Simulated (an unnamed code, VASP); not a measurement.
# Cross-check of NiS between VASP and the unnamed code

One calculation is typed for both programs; each brings its own data sets and cutoff. How far apart do they land?

Method: plane waves, with VASP 6.6.1 beside it; single point at PBEsol, DFT+U, band structure at PBEsol and band structure at r2SCAN, in the unnamed code.

The database entry behind the starting cell differs from later determinations by our own check (about 0.4 % short), so it need not match the best structure at ambient conditions.

In doubt: warnings of the run leave room for a lower electronic state, so energies may not be the lowest and differences between runs may mislead.

**1. Set-up**

Symmetry: P6_3/mmc, No. 194, hexagonal system. Conventional cell: a = 3.425 Å, b = 3.425 Å, c = 5.340 Å, α = 90.00°, β = 90.00°, γ = 120.00°. Nearest to Ni lie 6 S at 2.39 Å and 2 Ni at 2.67 Å. Nearest to S lie 6 Ni at 2.39 Å. Farther neighbours and most contacts between anions are not listed.

Coordinates:

```cif
data_structure
_symmetry_space_group_name_H-M 'P 1'
_symmetry_Int_Tables_number 1
_cell_length_a 6.8500
_cell_length_b 3.4250
_cell_length_c 5.3400
_cell_angle_alpha 90.000
_cell_angle_beta 90.000
_cell_angle_gamma 60.000
_cell_volume 108.50
loop_
_atom_site_label
_atom_site_type_symbol
_atom_site_fract_x
_atom_site_fract_y
_atom_site_fract_z
_atom_site_occupancy
Ni1 Ni 0.00000 0.00000 0.00000 1
Ni2 Ni 0.50000 0.00000 0.00000 1
Ni3 Ni 0.00000 0.00000 0.50000 1
Ni4 Ni 0.50000 0.00000 0.50000 1
S5 S 0.83333 0.66667 0.25000 1
S6 S 0.33333 0.66667 0.25000 1
S7 S 0.16667 0.33333 0.75000 1
S8 S 0.66667 0.33333 0.75000 1
```

**2. VASP: single point, PBEsol, DFT+U**

A single point gives forces, pressure and levels at one fixed geometry, so differences don't come from the geometry; what else differs is listed under the comparison.

Lines of VASP's logs that name or quote its potential files are left out.

Input file INCAR:

```
SYSTEM = NiS
PREC = Accurate
ENCUT = 400
EDIFF = 1E-06
NELM = 100
ISMEAR = -1
SIGMA = 0.05
LREAL = .FALSE.
ALGO = Normal
GGA = PS
NBANDS = 44
ISPIN = 2
MAGMOM = 1 -1 1 -1 0 0 0 0
LDAU = .TRUE.
LDAUTYPE = 2
LDAUL = 2 -1
LDAUU = 4 0
LDAUJ = 0 0
LDAUPRINT = 1
LASPH = .TRUE.
LMAXMIX = 4
LORBIT = 11
LWAVE = .FALSE.
LCHARG = .FALSE.
KPAR = 8
ISIF = 2
```

Input file POSCAR:

```
NiS
1.0
    6.8500000000      0.0000000000      0.0000000000
    1.7125000000      2.9661370080      0.0000000000
    0.0000000000      0.0000000000      5.3400000000
Ni S
4 4
Direct
    0.0000000000      0.0000000000      0.0000000000
    0.5000000000      0.0000000000      0.0000000000
    0.0000000000      0.0000000000      0.5000000000
    0.5000000000      0.0000000000      0.5000000000
    0.8333333333      0.6666666667      0.2500000000
    0.3333333333      0.6666666667      0.2500000000
    0.1666666667      0.3333333333      0.7500000000
    0.6666666667      0.3333333333      0.7500000000
```

Input file KPOINTS:

```
Automatic mesh
0
Gamma
8 8 4
0 0 0
```

Potentials, in the order of the species: Ni and S (PBE family, release 64).

Command:

```console
mpirun -np 8 vasp_std
```

Numbers of over 12 decimals in the logs are rounded to 6 here.

What it wrote:

```text
[banner, memory and clock lines left out]
running    8 mpi-ranks, on    1 nodes
 distrk:  each k-point on    1 cores,    8 groups
 distr:  one band on    1 cores,    1 groups

 POSCAR found type information on POSCAR NiS
 POSCAR found :  2 types and       8 ions
|                                                                             |
|           W    W    AA    RRRRR   N    N  II  N    N   GGGG   !!!           |
|           W    W   A  A   R    R  NN   N  II  NN   N  G    G  !!!           |
|           W    W  A    A  R    R  N N  N  II  N N  N  G       !!!           |
|           W WW W  AAAAAA  RRRRR   N  N N  II  N  N N  G  GGG   !            |
|           WW  WW  A    A  R   R   N   NN  II  N   NN  G    G                |
|           W    W  A    A  R    R  N    N  II  N    N   GGGG   !!!           |
|                                                                             |
|     For optimal performance we recommend to set                             |
|       NCORE = 2 up to number-of-cores-per-socket                            |
|     NCORE specifies how many cores store one orbital (NPAR=cpu/NCORE).      |
|     This setting can greatly improve the performance of VASP for DFT.       |
|     The default, NCORE=1 might be grossly inefficient on modern             |
|     multi-core architectures or massively parallel machines. Do your        |
|     Unfortunately you need to use the default for GW and RPA                |
|     calculations (for HF NCORE is supported but not extensively tested      |
|     yet).                                                                   |
|                                                                             |

|                                                                             |
|               ----> ADVICE to this user running VASP <----                  |
|                                                                             |
|     You enforced a specific xc type in the INCAR file but a different       |
|     [... a line on the potential file left out ...]
|     I HOPE YOU KNOW WHAT YOU ARE DOING!                                     |
|                                                                             |

 LDA part: xc-table for (Slater+PW92), standard interpolation
 POSCAR, INCAR and KPOINTS ok, starting setup
 FFT: planning ... GRIDC
 FFT: planning ... GRID_SOFT
 FFT: planning ... GRID
 WAVECAR not read
 entering main loop
       N       E                     dE             d eps       ncg     rms          rms(c)
DAV:   1     0.474880021805E+03    0.47488E+03   -0.23541E+04 13224   0.140E+03
DAV:   2     0.200850839883E+02   -0.45479E+03   -0.43089E+03 13292   0.341E+02
DAV:   3    -0.344583492637E+02   -0.54543E+02   -0.51538E+02 14436   0.133E+02
DAV:   4    -0.370024327532E+02   -0.25441E+01   -0.25048E+01 16264   0.280E+01
DAV:   5    -0.370869728375E+02   -0.84540E-01   -0.84424E-01 16460   0.527E+00    0.268E+01
DAV:   6    -0.386294094168E+02   -0.15424E+01   -0.34586E+01 16024   0.905E+01    0.243E+01
DAV:   7    -0.355532271817E+02    0.30762E+01   -0.12860E+01 15100   0.692E+01    0.105E+01
DAV:   8    -0.363234863824E+02   -0.77026E+00   -0.14370E+00 19656   0.123E+01    0.875E+00
DAV:   9    -0.363819216032E+02   -0.58435E-01   -0.27731E-01 20012   0.101E+01    0.577E+00
DAV:  10    -0.363401578096E+02    0.41764E-01   -0.40819E-01 21656   0.953E+00    0.367E+00
DAV:  11    -0.363555949157E+02   -0.15437E-01   -0.30306E-01 22888   0.613E+00    0.153E+00
DAV:  12    -0.363623269977E+02   -0.67321E-02   -0.61861E-02 21352   0.315E+00    0.538E-01
DAV:  13    -0.363647468301E+02   -0.24198E-02   -0.22519E-02 19376   0.125E+00    0.394E-01
DAV:  14    -0.363646584162E+02    0.88414E-04   -0.42002E-03 16068   0.116E+00    0.197E-01
DAV:  15    -0.363647646691E+02   -0.10625E-03   -0.17864E-03 16380   0.249E-01    0.688E-02
DAV:  16    -0.363647744685E+02   -0.97995E-05   -0.86927E-05 16444   0.854E-02    0.301E-02
DAV:  17    -0.363647753088E+02   -0.84031E-06   -0.44044E-05 15532   0.612E-02    0.134E-02
DAV:  18    -0.363647820195E+02   -0.67107E-05   -0.43194E-06 16324   0.441E-02    0.983E-03
DAV:  19    -0.363647850862E+02   -0.30667E-05   -0.49419E-06 12456   0.195E-02    0.769E-03
DAV:  20    -0.363647856188E+02   -0.53262E-06   -0.13528E-06  9184   0.199E-02
   1 F= -.36364786E+02 E0= -.36358351E+02  d E =-.128693E-01  mag=     0.0000
```

Parts of OUTCAR (step 2):

```text
ion  position               nearest neighbor table
   1  0.000  0.000  0.000-   6 2.39   8 2.39   7 2.39   5 2.39   5 2.39   7 2.39   3 2.67   3 2.67

  LATTYP: Found a simple orthorhombic cell.
 ALAT       =     3.4250000000
 B/A-ratio  =     1.5591240876
 C/A-ratio  =     1.7320508076

 Subroutine GETGRP returns: Found  8 space group operations
 (whereof  4 operations were pure point group operations)

The static configuration has the point symmetry C_2h.
 The point group associated with its full space group is D_2h.

 Found     75 irreducible k-points:

   k-points           NKPTS =     75   k-points in BZ     NKDIM =     75   number of bands    NBANDS=     44

   dimension x,y,z NGX =    48 NGY =   24 NGZ =   36
   dimension x,y,z NGXF=    96 NGYF=   48 NGZF=   72

   ENCUT  =  400.0 eV  29.40 Ry    5.42 a.u.  11.17  5.59  8.71*2*pi/ulx,y,z

   NELECT =      64.0000    total number of electrons

 k-points in reciprocal lattice and weights: Automatic mesh
   0.00000000  0.00000000  0.00000000       0.004
   0.12500000  0.00000000  0.00000000       0.008
   0.25000000  0.00000000  0.00000000       0.008
   0.37500000  0.00000000  0.00000000       0.008
   0.50000000  0.00000000  0.00000000       0.004
   0.00000000  0.12500000  0.00000000       0.016
   0.12500000  0.12500000  0.00000000       0.008
   0.37500000  0.12500000  0.00000000       0.016
   0.50000000  0.12500000  0.00000000       0.016
[...]
0.37500000  0.50000000  0.50000000       0.008
   0.50000000  0.50000000  0.50000000       0.004

atom =   1  type =  1  l = 2

 onsite density matrix

spin component  1

  0.9599  0.0006 -0.0003 -0.0139  0.0008
  0.0006  0.9719 -0.0007 -0.0038 -0.0132
 -0.0003 -0.0007  0.9554  0.0011  0.0002
 -0.0139 -0.0038  0.0011  0.9763  0.0006
[...]
o =  0.9469  v = -0.4114  0.4922  0.0000  0.2842 -0.7125  0.0000  0.0000  0.0000  0.0000  0.0000      0.0000  0.0000  0.0000  0.0000  0.0000  0.0000  0.0000  0.0000  0.0000  0.0000
  o =  0.9475  v = -0.2682 -0.1012  0.9291  0.1753  0.1548  0.0000  0.0000  0.0000  0.0000  0.0000      0.0000  0.0000  0.0000  0.0000  0.0000  0.0000  0.0000  0.0000  0.0000  0.0000
  o =  0.9518  v =  0.0000  0.0000  0.0000  0.0000  0.0000 -0.7599 -0.2363  0.0815  0.4093  0.4387      0.0000  0.0000  0.0000  0.0000  0.0000  0.0000  0.0000  0.0000  0.0000  0.0000
  o =  0.9520  v =  0.0000  0.0000  0.0000  0.0000  0.0000  0.4050 -0.5078 -0.0000 -0.2932  0.7015      0.0000  0.0000  0.0000  0.0000  0.0000  0.0000  0.0000  0.0000  0.0000  0.0000
  o =  0.9554  v =  0.0000  0.0000  0.0000  0.0000  0.0000  0.0799  0.0002  0.9957 -0.0003 -0.0462      0.0000  0.0000  0.0000  0.0000  0.0000  0.0000  0.0000  0.0000  0.0000  0.0000
  o =  0.9790  v =  0.0000  0.0000  0.0000  0.0000  0.0000  0.2932  0.7015  0.0000  0.4050  0.5078      0.0000  0.0000  0.0000  0.0000  0.0000  0.0000  0.0000  0.0000  0.0000  0.0000
  o =  0.9861  v =  0.0000  0.0000  0.0000  0.0000  0.0000 -0.4076  0.4406  0.0433 -0.7632  0.2353      0.0000  0.0000  0.0000  0.0000  0.0000  0.0000  0.0000  0.0000  0.0000  0.0000

 average (electrostatic) potential at core
       1 -83.0958       2 -83.0958       3 -83.0958       4 -83.0958       5 -83.6655
       6 -83.6655       7 -83.6655       8 -83.6655

 E-fermi :   8.2302

 spin component 1
 k-point     1 :       0.0000    0.0000    0.0000
  band No.  band energies     occupation
    ...
     28       6.9130      1.00000
     29       7.1342      1.00000
     30       7.1359      1.00000
     31       7.6791      0.99998
     32       7.7384      0.99995
     33       8.8460      0.00000
     34       8.8963      0.00000
     35      10.1892      0.00000
     36      10.6537      0.00000
     37      12.1506      0.00000
    ...

 k-point     2 :       0.1250    0.0000    0.0000
  band No.  band energies     occupation
    ...
     28       6.8103      1.00000
     29       6.9497      1.00000
     30       7.0888      1.00000
     31       7.6769      0.99998
     32       7.7816      0.99987
     33       8.8276      0.00001
     34       9.0083      0.00000
     35       9.9928      0.00000
     36      10.6418      0.00000
     37      12.4904      0.00000
    ...

 k-point     3 :       0.2500    0.0000    0.0000
  band No.  band energies     occupation
    ...
     28       6.5454      1.00000
     29       6.7843      1.00000
     30       6.9429      1.00000
     31       7.6715      0.99999
     32       7.8996      0.99866
     33       8.7893      0.00001
     34       9.2710      0.00000
     35       9.6548      0.00000
     36      10.6160      0.00000
     37      12.8381      0.00000
    ...

 k-point     4 :       0.3750    0.0000    0.0000
  band No.  band energies     occupation
    ...
     28       6.5151      1.00000
     29       6.6417      1.00000
     30       6.7044      1.00000
     31       7.6661      0.99999
     32       8.0362      0.97977
     33       8.7593      0.00003
     34       9.4039      0.00000
     35       9.5230      0.00000
     36      10.5942      0.00000
     37      12.9933      0.00000
    ...

 k-point     5 :       0.5000    0.0000    0.0000
  band No.  band energies     occupation
    ...
     28       6.4820      1.00000
     29       6.5098      1.00000
     30       6.5755      1.00000
     31       7.6640      0.99999
     32       8.0981      0.93344
     33       8.7491      0.00003
     34       9.3143      0.00000
     35       9.6232      0.00000
     36      10.5861      0.00000
     37      13.2033      0.00000
    ...

 k-point     6 :       0.0000    0.1250    0.0000
  band No.  band energies     occupation
    ...
     28       6.5429      1.00000
     29       6.8657      1.00000
     30       7.0947      1.00000
     31       7.1910      1.00000
     32       8.1445      0.84712
     33       8.3957      0.03518
     34       8.9402      0.00000
     35       9.7992      0.00000
     36      10.2316      0.00000
     37      12.2891      0.00000
    ...

  Total       -0.0013373     -0.6931187     -0.9226748     -0.5991003      0.0000000      0.0000000
  in kB       -0.0197480    -10.2351727    -13.6249912     -8.8468173      0.0000000      0.0000000
  external PRESSURE =      -7.9599706 kB  Pullay stress =       0.0000000 kB

  energy-cutoff  :      400.00
  volume of cell :      108.50
      direct lattice vectors                 reciprocal lattice vectors
     6.850000000  0.000000000  0.000000000     0.145985401 -0.084284711  0.000000000
     1.712500000  2.966137008  0.000000000     0.000000000  0.337138843  0.000000000
     0.000000000  0.000000000  5.340000000     0.000000000  0.000000000  0.187265918

 POSITION                                       TOTAL-FORCE (eV/Angst)
 -----------------------------------------------------------------------------------
      0.00000      0.00000      0.00000        -0.000000      0.000000      0.000000
      3.42500      0.00000      0.00000        -0.000000     -0.000000      0.000000
      0.00000      0.00000      2.67000        -0.000000      0.000000      0.000000
      3.42500      0.00000      2.67000        -0.000000     -0.000000      0.000000
      6.85000      1.97742      1.33500        -0.053969      0.031159     -0.000000
      3.42500      1.97742      1.33500        -0.053969      0.031159     -0.000000
      1.71250      0.98871      4.00500         0.053969     -0.031159     -0.000000
      5.13750      0.98871      4.00500         0.053969     -0.031159     -0.000000
 -----------------------------------------------------------------------------------
    total drift:                                0.000000     -0.000000      0.000000

  FREE ENERGIE OF THE ION-ELECTRON SYSTEM (eV)
  ---------------------------------------------------
  free  energy   TOTEN  =       -36.3647856188 eV

  energy  without entropy=      -36.3519162944  energy(sigma->0) =      -36.35835096

 total charge
# of ion       s       p       d       tot
------------------------------------------
    1        0.383   0.461   8.400   9.244
    2        0.383   0.461   8.400   9.244
    3        0.383   0.461   8.400   9.244
    4        0.383   0.461   8.400   9.244
    5        1.331   2.357   0.000   3.689
    6        1.331   2.357   0.000   3.689
    7        1.331   2.357   0.000   3.689
    8        1.331   2.357   0.000   3.689
--------------------------------------------------
tot          6.858  11.273  33.600  51.731

 magnetization (x)
# of ion       s       p       d       tot
------------------------------------------
    1       -0.002  -0.001   1.220   1.218
    2        0.002   0.001  -1.220  -1.218
    3       -0.002  -0.001   1.220   1.218
    4        0.002   0.001  -1.220  -1.218
    5        0.008   0.059   0.000   0.067
    6       -0.008  -0.059   0.000  -0.067
    7        0.008   0.059   0.000   0.067
    8       -0.008  -0.059   0.000  -0.067
--------------------------------------------------
tot          0.000   0.000   0.000   0.000

[... 1 further part left out ...]
```

The magnetic state follows from one typed start and may not be the lowest.

(Continued in part 2 of 3.)

[Lines on the potential files, build, host, timing and source positions are cut from VASP's logs without a mark.]

[Logs are printed without paths, hosts, clocks, repeated set-up lines and the standing remarks that a program may print on its own settings, such as how far it seeks lower states.]

[Hosts, paths, dates, database ids (printed as entryN), source tags and the programs' standing remarks are cut or masked in the printed files.]
